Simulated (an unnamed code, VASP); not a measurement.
# SiNi: VASP beside the unnamed code

One calculation is typed for both programs; each brings its own data sets. How far apart do they land? The structure shown is the end of the unnamed-code relaxation below.

Method: plane waves, with VASP 6.6.1 beside it; PBEsol, in the unnamed code.

### 1. Starting point

The structure is orthorhombic, space group Pnma (No. 62). The conventional cell has a = 4.909 Å, b = 3.349 Å, c = 5.240 Å, α = 90.00°, β = 90.00°, γ = 90.00°. Nearest to Ni lie 6 Si at 2.22 to 2.32 Å. Nearest to Si lie 6 Ni at 2.22 to 2.32 Å. Farther neighbours are not listed.

### 2. The unnamed code: relaxation, PBEsol

The unnamed code runs on its PAW soft_1 files.

This run makes the geometry at which the two programs are then compared.

input.yaml

```yaml
crystal:
  lattice:
    - [5.1112735619, 0.0, 0.0]
    - [0.0, 3.3477920068, 0.0]
    - [0.0, 0.0, 5.5186446263]
  atoms:
    - { symbol: Ni, position: [0.0092283221, 0.25, 0.1870318991] }
    - { symbol: Ni, position: [0.4907716779, 0.75, 0.6870318991] }
    - { symbol: Ni, position: [0.5092283221, 0.25, 0.3129681009] }
    - { symbol: Ni, position: [0.9907716779, 0.75, 0.8129681009] }
    - { symbol: Si, position: [0.3210584237, 0.75, 0.0862769018] }
    - { symbol: Si, position: [0.1789415763, 0.25, 0.5862769018] }
    - { symbol: Si, position: [0.8210584237, 0.75, 0.4137230982] }
    - { symbol: Si, position: [0.6789415763, 0.25, 0.9137230982] }
kpoints:
  mp_grid: { grid: [9, 13, 8] }
scf:
  occupations: { method: fermi_dirac, width: 0.05 }
hamiltonian:
  xc: pbesol
  pseudopotentials: { kind: paw, paw: { folder: soft_1 }, xc_functional: pbe }
basis:
  ecutwfc: 600
output:
  forces: true
  stress: true
  write_density: true
  write_potential: true
  elf: true
  volumetric_format: npy
relax:
  f_tol: 0.005
  max_steps: 70
  cell: { stress_tol: 0.02, p_target: 20 }
```

Command:

```sh
> dft run input.yaml --threads 4 --pin off --max-ram 10240MiB --backend cpu --events-out ev --progress --plain --runs-dir out
```

Numbers of over 12 decimals in the logs are rounded to 6 here.

Log:

```text
Engine: dft, aarch64-unknown-linux-gnu
Pseudopotentials: kind: paw
Pseudopotential: Ni, paw, valence charge 18, recommended cutoff 420 eV (normal), soft_1/Ni.paw
Pseudopotential: Si, paw, valence charge 4, recommended cutoff 420 eV (normal), soft_1/Si.paw
Functional definition: PBEsol
  exchange = pbesol_x
  correlation = pbesol_c
Crystal: 8 atoms, lattice volume = 94.432 Å³
Basis set: ecut = 600 eV, 3151 PW (Γ), exchange–correlation on 90×54×90 points (8 copies of the dense FFT grid, shifted against one another)
Bands: 53, of which v1, the nominal top of the filled ones, is band 44 counted from 1 (43 counted from 0)
Symmetry: 8 space group operations
Space group: Pnma (ITA 62), of the structure as read, at distance tolerance 4.6e-5 Å
k-points: 175 of 936
Non-local potential: Ni, projectors of the file, l = 0: 3, l = 1: 2, l = 2: 3, l = 3: 1
Non-local potential: Si, projectors of the file, l = 0: 2, l = 1: 2, l = 2: 1
PAW form: soft (Blöchl's): semilocal exchange-correlation on the pseudo side does not see the compensation charge
PAW frozen core: Ni, regenerated for the run's functional, and the local potential with it (the file was generated under x = pbe(κ = 0.804, μ = 0.219515), c = pbe(β = 0.066725))
PAW frozen core: Si, regenerated for the run's functional, and the local potential with it (the file was generated under x = pbe(κ = 0.804, μ = 0.219515), c = pbe(β = 0.066725))
PAW one-centre angular grid: Ni, 590 points (default); XC on 64 Gauss nodes
PAW one-centre angular grid: Si, 110 points (default); XC on 64 Gauss nodes
Initial density: superposition of atomic densities (chi_scale 0.1, normalization cell, long waves kept (reshape's long-wave potential 0.00 eV rms))
Initial wavefunctions: pseudopotential atomic-orbital guess
Functional: x = pbesol(κ = 0.804, μ = 0.123457), c = pbesol(β = 0.046)
SCF iter   1: F=—  HF=-25712.225058 eV  |F-HF|=—  |Δ(HF+E_count)|=         —  Δρ=7.67e-2  dr2=6.82e0  ethr=3.10e-3  ⟨swp⟩=6.2  Hψ=39734  notcnv=0  defer=28
preconditioner: auto → Kerker (q_TF=auto, 2.696 Å⁻¹)  [metal: Δε(μ)=0.022 eV  Ē_g=7.618 eV  σ=0.050 eV  W_gap=0.11  n_scr=34 (ndim 8)  ℏωp=28.6 eV  f_vac=0.000  D(μ)=1.43/eV (n_scr^D=4)]
SCF iter   2: F=—  HF=-25711.278459 eV  |F-HF|=—  |Δ(HF+E_count)|=   9.47e-1  Δρ=3.57e-2  dr2=1.99e0  ethr=3.10e-3  ⟨swp⟩=2.1  Hψ=11875  notcnv=0  defer=353
SCF iter   3: F=—  HF=-25710.723408 eV  |F-HF|=—  |Δ(HF+E_count)|=   5.55e-1  Δρ=2.19e-2  dr2=4.66e-1  ethr=2.26e-3  ⟨swp⟩=2.3  Hψ=14864  notcnv=0  defer=353
SCF iter   4: F=—  HF=-25710.645400 eV  |F-HF|=—  |Δ(HF+E_count)|=   7.80e-2  Δρ=6.30e-3  dr2=2.13e-2  ethr=5.30e-4  ⟨swp⟩=3.0  Hψ=15553  notcnv=0  defer=334
SCF iter   5: F=—  HF=-25710.645402 eV  |F-HF|=—  |Δ(HF+E_count)|=   2.09e-6  Δρ=2.52e-3  dr2=5.01e-3  ethr=2.42e-5  ⟨swp⟩=2.4  Hψ=16153  notcnv=0  defer=328
SCF iter   6: F=—  HF=-25710.646192 eV  |F-HF|=—  |Δ(HF+E_count)|=   7.90e-4  Δρ=8.12e-4  dr2=5.10e-4  ethr=5.69e-6  ⟨swp⟩=2.2  Hψ=16557  notcnv=0  defer=328
SCF iter   7: F=—  HF=-25710.646218 eV  |F-HF|=—  |Δ(HF+E_count)|=   2.67e-5  Δρ=1.15e-4  dr2=1.35e-5  ethr=5.79e-7  ⟨swp⟩=2.5  Hψ=16125  notcnv=0  defer=328
SCF iter   8: F=—  HF=-25710.646222 eV  |F-HF|=—  |Δ(HF+E_count)|=   3.45e-6  Δρ=3.19e-5  dr2=7.71e-7  ethr=1.54e-8  ⟨swp⟩=2.7  Hψ=15385  notcnv=0  defer=328
SCF iter   9: F=-25710.646222 eV  HF=-25710.646222 eV  |F-HF|=1.05e-8  |Δ(HF+E_count)|=   2.36e-7  Δρ=4.62e-6  dr2=1.68e-8  ethr=1.14e-10  ⟨swp⟩=8.1  Hψ=66707  notcnv=0
SCF 1 converged in 9 iterations: F = -25710.646222 eV  dr2 = 1.68e-8
  Residual-converged pass: ⟨swp⟩=1.0  Hψ=9975  notcnv=0  max |occ|·‖R‖ = 7.0e-9 eV (tolerance 1.0e-8 eV)  dr2=1.68e-8  dr2_onsite=3.96e-9  max |Δocc| = 4.6e-11
  greatest PAW one-centre occupation: 1.001 electrons in one spin orbital (limit 2), on the Ni atom at site 3 (counted from 0), in its partial waves of l = 1
relax step   1: F+E_penalty+E_count = -25710.64622166 eV  Δ(F+E_penalty+E_count) = +0.000e0 eV  max|allowed force component| = 6.272e-4 eV/Å  Δτ_max = 0.0000 Å  P = -0.003 GPa  Ω = 94.432 Å³  (9 SCF iters, dr2 threshold 1.00e-7 eV, accepted)
[...]
relax step   6: F+E_penalty+E_count = -25710.16365964 eV  Δ(F+E_penalty+E_count) = +7.927e-3 eV  max|allowed force component| = 3.001e-3 eV/Å  Δτ_max = 0.0038 Å  P = +19.998 GPa  Ω = 86.132 Å³  energy of the carried Pulay correction = +1.407e-3 eV  (6 SCF iters, dr2 threshold 1.62e-7 eV, accepted)
[...]
relax step   7: F+E_penalty+E_count = -25710.16225276 eV  Δ(F+E_penalty+E_count) = +1.407e-3 eV  max|allowed force component| = 2.986e-3 eV/Å  Δτ_max = 0.0000 Å  P = +20.000 GPa  Ω = 86.132 Å³  stress off target by 1.53e-2 GPa  SCF on the basis re-selected at this cell (its energy is not comparable with the rows above)  (7 SCF iters)
basis re-selected at this cell: Δ(F+E_penalty+E_count) = +1.407e-3 eV, ΔP = +0.001 GPa vs the last step (what re-selecting the basis moved, of the pressure what is left beyond the Pulay correction that the steps carried, after the strain that the cell walked since its last selection, with what the two solves' SCF thresholds leave and, on support functions, any second-order correction that the steps lacked; it is no measure of the basis error at this ecutwfc). The dense FFT grid was sized anew with the basis: this SCF ran on 40×27×45 points, the steps before it on 45×27×45, so part of this shift can come from that change (see relax.cell in the input reference). [rest of the remark cut]
SCF converged after 7 iterations
Free energy (F): -25710.162253 eV
Harris-Foulkes:  -25710.162253 eV  (|F-HF|=7.28e-12)
Internal energy: -25710.146061 eV  (E = F + TS)
E sigma→0 (E₀):  -25710.154157 eV
Entropy (-TS):   -0.016192 eV (-2.024 meV/atom)
Fermi energy:    16.823042 eV
--- Per-component energies (eV) ---
  E_band       = -1150.531962
  E_kinetic    = 1565.760570
  E_local      = -14426.696007  (includes V_loc(G=0)·N_el)
  E_nonlocal   = -377.502251
  E_hartree    = 7639.549577
  E_xc         = -691.877835
  E_vxc        = -798.483044  (∫ρ·V_xc dr)
  E_paw        = -8477.740338  (= ΣΔE_a)
  E_vpaw       = -2392.711449  (= ΣTr[D̂ρ^β])
  E_aug_tail   = 0.001041  (compensation charges beyond the density's cutoff)
  E_ewald      = -10942.556217
  E_core_change = 0.915400  (= ΣΔE_core)
  E_smearing   = -0.016192  (= −TS)
  E_closure    = -0.000000  (closes the sum)
  Σ components = -25710.162253   (vs F -25710.162253, Δ=0.00e0)
--- Forces (eV/Å), atoms counted from 1 ---
  atom   1  Ni     0.00285571     0.00000000     0.00298579
  atom   2  Ni    -0.00285571     0.00000000     0.00298579
  atom   3  Ni     0.00285571     0.00000000    -0.00298579
  atom   4  Ni    -0.00285571     0.00000000    -0.00298579
  atom   5  Si    -0.00054751    -0.00000000     0.00004314
  atom   6  Si     0.00054751     0.00000000     0.00004314
  atom   7  Si    -0.00054751    -0.00000000    -0.00004314
  atom   8  Si     0.00054751    -0.00000000    -0.00004314
  max |Σ_I F_I| component: 2.08e-17 eV/Å
--- Stress (GPa, compression-positive) ---
       19.990199      -0.000000      -0.000000
       -0.000000      20.015291      -0.000000
       -0.000000      -0.000000      19.993407
  P = ⅓ Tr σ = 19.9996 GPa (199.996 kbar)
--- Band table (eV; the first three rows and the last of 175) ---
  k-point 0: bands = [... 40 lower, 14.7732, 15.2617, 15.6480, 16.0273, 17.6036, 18.6397, 19.9671, 20.5125, ... 5 higher]
  k-point 1: bands = [... 40 lower, 15.2253, 15.3650, 15.6380, 15.9220, 17.8092, 18.8610, 19.6894, 20.5613, ... 5 higher]
  k-point 2: bands = [... 40 lower, 15.4788, 15.5184, 15.8795, 15.8806, 18.2031, 19.0089, 19.3921, 20.7176, ... 5 higher]
  k-point 174: bands = [... 40 lower, 14.6454, 14.6454, 14.7062, 14.7062, 19.5633, 19.5633, 20.1406, 20.1406, ... 5 higher]
--- Relaxed structure (6 steps of the walk, 6 accepted, 1 SCFs on fresh bases) ---
  F+E_penalty+E_count = -25710.16225276 eV   max|allowed force component| = 2.986e-3 eV/Å   (the final SCF, on the basis selected at the relaxed cell)
  cell:  # Å, volume = 86.1316 Å³
    - [4.908653, 0.0, 0.0]
    - [0.0, 3.348623, 0.0]
    - [0.0, 0.0, 5.240032]
  atoms:
    - { symbol: Ni, position: [0.014433, 0.25, 0.182191] }
    - { symbol: Ni, position: [0.485567, 0.750000, 0.682191] }
    - { symbol: Ni, position: [0.514433, 0.25, 0.317809] }
    - { symbol: Ni, position: [0.985567, 0.750000, 0.817809] }
    - { symbol: Si, position: [0.327120, 0.750000, 0.095811] }
    - { symbol: Si, position: [0.172880, 0.25, 0.595811] }
    - { symbol: Si, position: [0.827120, 0.750000, 0.404189] }
    - { symbol: Si, position: [0.672880, 0.25, 0.904189] }
```

Wall time 3 min (4 threads of Arm Neoverse V1, shared host); peak memory 1.3 GiB.

### 3. VASP: single point, PBEsol, pair 1

The same cell, functional, mesh and smearing now go to VASP, with its own data sets.

Lines of VASP's logs that name or quote its potential files are left out.

INCAR

```
SYSTEM = SiNi
PREC = Accurate
ENCUT = 600
EDIFF = 1E-06
NELM = 120
ISMEAR = -1
SIGMA = 0.05
LREAL = .FALSE.
ALGO = Normal
GGA = PS
NBANDS = 36
LASPH = .TRUE.
LORBIT = 11
LWAVE = .FALSE.
LCHARG = .FALSE.
ISIF = 2
GGA_COMPAT = .FALSE.
KPAR = 2
```

POSCAR

```
SiNi
1.0
    4.9086532572      0.0000000000      0.0000000000
    0.0000000000      3.3486226659      0.0000000000
    0.0000000000      0.0000000000      5.2400318451
Ni Si
4 4
Direct
    0.0144326917      0.2500000000      0.1821905797
    0.4855673083      0.7500000000      0.6821905797
    0.5144326917      0.2500000000      0.3178094203
    0.9855673083      0.7500000000      0.8178094203
    0.3271202444      0.7500000000      0.0958110482
    0.1728797556      0.2500000000      0.5958110482
    0.8271202444      0.7500000000      0.4041889518
    0.6728797556      0.2500000000      0.9041889518
```

KPOINTS

```
Automatic mesh
0
Gamma
9 13 8
0 0 0
```

PAW data sets: Ni and Si (PBE family, release 64).

Command:

```sh
> mpirun -np 2 vasp_std
```

Log:

```text
[banner, memory and clock lines left out]
running    2 mpi-ranks, on    1 nodes
 distrk:  each k-point on    1 cores,    2 groups
 distr:  one band on    1 cores,    1 groups

 POSCAR found type information on POSCAR NiSi
 POSCAR found :  2 types and       8 ions
|                                                                             |
|               ----> ADVICE to this user running VASP <----                  |
|                                                                             |
|     You enforced a specific xc type in the INCAR file but a different       |
|     [... a line on the potential file left out ...]
|     I HOPE YOU KNOW WHAT YOU ARE DOING!                                     |
|                                                                             |

 LDA part: xc-table for (Slater+PW92), standard interpolation
 POSCAR, INCAR and KPOINTS ok, starting setup
 FFT: planning ... GRIDC
 FFT: planning ... GRID_SOFT
 FFT: planning ... GRID
 WAVECAR not read
 entering main loop
       N       E                     dE             d eps       ncg     rms          rms(c)
DAV:   1     0.404284637326E+03    0.40428E+03   -0.27069E+04 12600   0.210E+03
DAV:   2    -0.223547627014E+02   -0.42664E+03   -0.41217E+03 12600   0.416E+02
DAV:   3    -0.584451124187E+02   -0.36090E+02   -0.34947E+02 13488   0.144E+02
DAV:   4    -0.598156193325E+02   -0.13705E+01   -0.13578E+01 15476   0.256E+01
DAV:   5    -0.598577075710E+02   -0.42088E-01   -0.42046E-01 15752   0.430E+00    0.319E+01
DAV:   6    -0.668659039016E+02   -0.70082E+01   -0.16388E+02 14640   0.187E+02    0.342E+01
DAV:   7    -0.516287090022E+02    0.15237E+02   -0.50482E+01 14620   0.117E+02    0.675E+00
DAV:   8    -0.519534884531E+02   -0.32478E+00   -0.68142E+00 18476   0.182E+01    0.440E+00
DAV:   9    -0.517803317067E+02    0.17316E+00   -0.71097E-01 14556   0.121E+01    0.805E-01
DAV:  10    -0.517782562779E+02    0.20754E-02   -0.36790E-02 14732   0.186E+00    0.446E-01
DAV:  11    -0.517767593527E+02    0.14969E-02   -0.50373E-03 18648   0.887E-01    0.143E-01
DAV:  12    -0.517766819870E+02    0.77366E-04   -0.32143E-04 14672   0.123E-01    0.694E-02
DAV:  13    -0.517766575310E+02    0.24456E-04   -0.50807E-05 19272   0.519E-02    0.267E-02
DAV:  14    -0.517766572039E+02    0.32710E-06   -0.11921E-05 15540   0.208E-02    0.862E-03
DAV:  15    -0.517766569342E+02    0.26970E-06   -0.27084E-06  8372   0.258E-02
   1 F= -.51776657E+02 E0= -.51768596E+02  d E =-.161218E-01
```

From OUTCAR (step 3):

```text
ion  position               nearest neighbor table
   1  0.014  0.250  0.182-   8 2.22   7 2.24   7 2.24   6 2.30   5 2.32   5 2.32   4 2.54   4 2.54
                             3 2.56   3 2.56
   2  0.486  0.750  0.682-   7 2.22   8 2.24   8 2.24   5 2.30   6 2.32   6 2.32   3 2.54   3 2.54
                             4 2.56   4 2.56
   3  0.514  0.250  0.318-   6 2.22   5 2.24   5 2.24   8 2.30   7 2.32   7 2.32   2 2.54   2 2.54
                             1 2.56   1 2.56
   4  0.986  0.750  0.818-   5 2.22   6 2.24   6 2.24   7 2.30   8 2.32   8 2.32   1 2.54   1 2.54
                             2 2.56   2 2.56
   5  0.327  0.750  0.096-   4 2.22   3 2.24   3 2.24   2 2.30   1 2.32   1 2.32   8 2.59   8 2.59
                             7 2.94   7 2.94
   6  0.173  0.250  0.596-   3 2.22   4 2.24   4 2.24   1 2.30   2 2.32   2 2.32   7 2.59   7 2.59
                             8 2.94   8 2.94
   7  0.827  0.750  0.404-   2 2.22   1 2.24   1 2.24   4 2.30   3 2.32   3 2.32   6 2.59   6 2.59
                             5 2.94   5 2.94
   8  0.673  0.250  0.904-   1 2.22   2 2.24   2 2.24   3 2.30   4 2.32   4 2.32   5 2.59   5 2.59
                             6 2.94   6 2.94

  LATTYP: Found a simple orthorhombic cell.
 ALAT       =     3.3486226659
 B/A-ratio  =     1.4658723144
 C/A-ratio  =     1.5648319826

 Subroutine GETGRP returns: Found  8 space group operations
 (whereof  2 operations were pure point group operations)

The static configuration has the point symmetry S_2 .
 The point group associated with its full space group is D_2h.

 Found    175 irreducible k-points:

   k-points           NKPTS =    175   k-points in BZ     NKDIM =    175   number of bands    NBANDS=     36

   dimension x,y,z NGX =    40 NGY =   28 NGZ =   42
   dimension x,y,z NGXF=    80 NGYF=   56 NGZF=   84

   ENCUT  =  600.0 eV  44.10 Ry    6.64 a.u.   9.80  6.69 10.47*2*pi/ulx,y,z

   NELECT =      56.0000    total number of electrons

 k-points in reciprocal lattice and weights: Automatic mesh
   0.00000000  0.00000000  0.00000000       0.001
   0.11111111  0.00000000  0.00000000       0.002
   0.22222222  0.00000000  0.00000000       0.002
   0.33333333  0.00000000  0.00000000       0.002
   0.44444444  0.00000000  0.00000000       0.002
   0.00000000  0.07692308  0.00000000       0.002
   0.11111111  0.07692308  0.00000000       0.004
   0.22222222  0.07692308  0.00000000       0.004
   0.33333333  0.07692308  0.00000000       0.004
[...]
0.33333333  0.46153846  0.50000000       0.004
   0.44444444  0.46153846  0.50000000       0.004

 average (electrostatic) potential at core
       1 -79.9873       2 -79.9873       3 -79.9873       4 -79.9873       5 -77.3281
       6 -77.3281       7 -77.3281       8 -77.3281

 E-fermi :  12.1481

 k-point     1 :       0.0000    0.0000    0.0000
  band No.  band energies     occupation
    ...
     24       9.8673      2.00000
     25      10.1260      2.00000
     26      10.6031      2.00000
     27      10.9643      2.00000
     28      11.3510      2.00000
     29      12.9275      0.00000
     30      13.9577      0.00000
     31      15.2985      0.00000
     32      15.8459      0.00000
     33      15.8617      0.00000
    ...

 k-point     2 :       0.1111    0.0000    0.0000
  band No.  band energies     occupation
    ...
     24       9.8851      2.00000
     25      10.3931      2.00000
     26      10.5319      2.00000
     27      10.9680      2.00000
     28      11.2400      2.00000
     29      13.3550      0.00000
     30      14.1269      0.00000
     31      15.1287      0.00000
     32      15.8619      0.00000
     33      15.9539      0.00000
    ...

 k-point     3 :       0.2222    0.0000    0.0000
  band No.  band energies     occupation
    ...
     24       9.9039      2.00000
     25      10.3675      2.00000
     26      10.7220      2.00000
     27      10.9357      2.00000
     28      11.4564      2.00000
     29      14.3250      0.00000
     30      14.5175      0.00000
     31      14.6289      0.00000
     32      15.8945      0.00000
     33      16.2102      0.00000
    ...

  Total       10.8170268     10.8084528     10.7890276      0.0000000      0.0000000      0.0000000
  in kB      201.2129806    201.0534905    200.6921526      0.0000000      0.0000000      0.0000000
  external PRESSURE =     200.9862079 kB  Pullay stress =       0.0000000 kB

  energy-cutoff  :      600.00
  volume of cell :       86.13
      direct lattice vectors                 reciprocal lattice vectors
     4.908653257  0.000000000  0.000000000     0.203721866  0.000000000  0.000000000
     0.000000000  3.348622666  0.000000000     0.000000000  0.298630243  0.000000000
     0.000000000  0.000000000  5.240031845     0.000000000  0.000000000  0.190838535

 POSITION                                       TOTAL-FORCE (eV/Angst)
 -----------------------------------------------------------------------------------
      0.07085      0.83716      0.95468         0.018038     -0.000000     -0.007647
      2.38348      2.51147      3.57470        -0.018038      0.000000     -0.007647
      2.52517      0.83716      1.66533         0.018038     -0.000000      0.007647
      4.83781      2.51147      4.28535        -0.018038      0.000000      0.007647
      1.60572      2.51147      0.50205        -0.002876      0.000000      0.006859
      0.84861      0.83716      3.12207         0.002876     -0.000000      0.006859
      4.06005      2.51147      2.11796        -0.002876     -0.000000     -0.006859
      3.30293      0.83716      4.73798         0.002876     -0.000000     -0.006859
 -----------------------------------------------------------------------------------
    total drift:                                0.000000      0.000000     -0.000000

  FREE ENERGIE OF THE ION-ELECTRON SYSTEM (eV)
  ---------------------------------------------------
  free  energy   TOTEN  =       -51.7766569342 eV

  energy  without entropy=      -51.7605351028  energy(sigma->0) =      -51.76859602

 total charge
# of ion       s       p       d       tot
------------------------------------------
    1        0.559   0.786   8.528   9.872
    2        0.559   0.786   8.528   9.872
    3        0.559   0.786   8.528   9.872
    4        0.559   0.786   8.528   9.872
    5        0.757   0.916   0.000   1.674
    6        0.757   0.916   0.000   1.674
    7        0.757   0.916   0.000   1.674
    8        0.757   0.916   0.000   1.674
--------------------------------------------------
tot          5.265   6.808  34.111  46.185

[... 3 further parts left out ...]
```

This run has no spin polarisation, so a moment on Ni, if there is one, isn't seen.

### 4. Comparison

Known differences besides the potentials themselves: the data sets hold 88 valence electrons in the unnamed code (on its PAW soft_1 files) and 56 in VASP; the unnamed code makes its cores anew for this functional, VASP keeps those of its PBE data sets; the unnamed code's pressure holds a Pulay correction, VASP's none. Total energies have different zeros and are not compared.

The two programs side by side:

```
      quantity  unnamed  VASP  difference
pressure (GPa)   20.00  20.10       -0.10
```

The largest component of a force difference here is 15 meV/Å.

(Continued in part 2 of 2.)

[Lines on the potential files, build, host, timing and source positions are cut from VASP's logs without a mark.]

[Logs are printed without paths, hosts, clocks, repeated set-up lines and the standing remarks that a program may print on its own settings, such as how far it seeks lower states.]

[Hosts, paths, dates, database ids (printed as entryN), source tags and the programs' standing remarks are cut or masked in the printed files.]

[VASP runs that did not converge can be left out without a line of their own.]
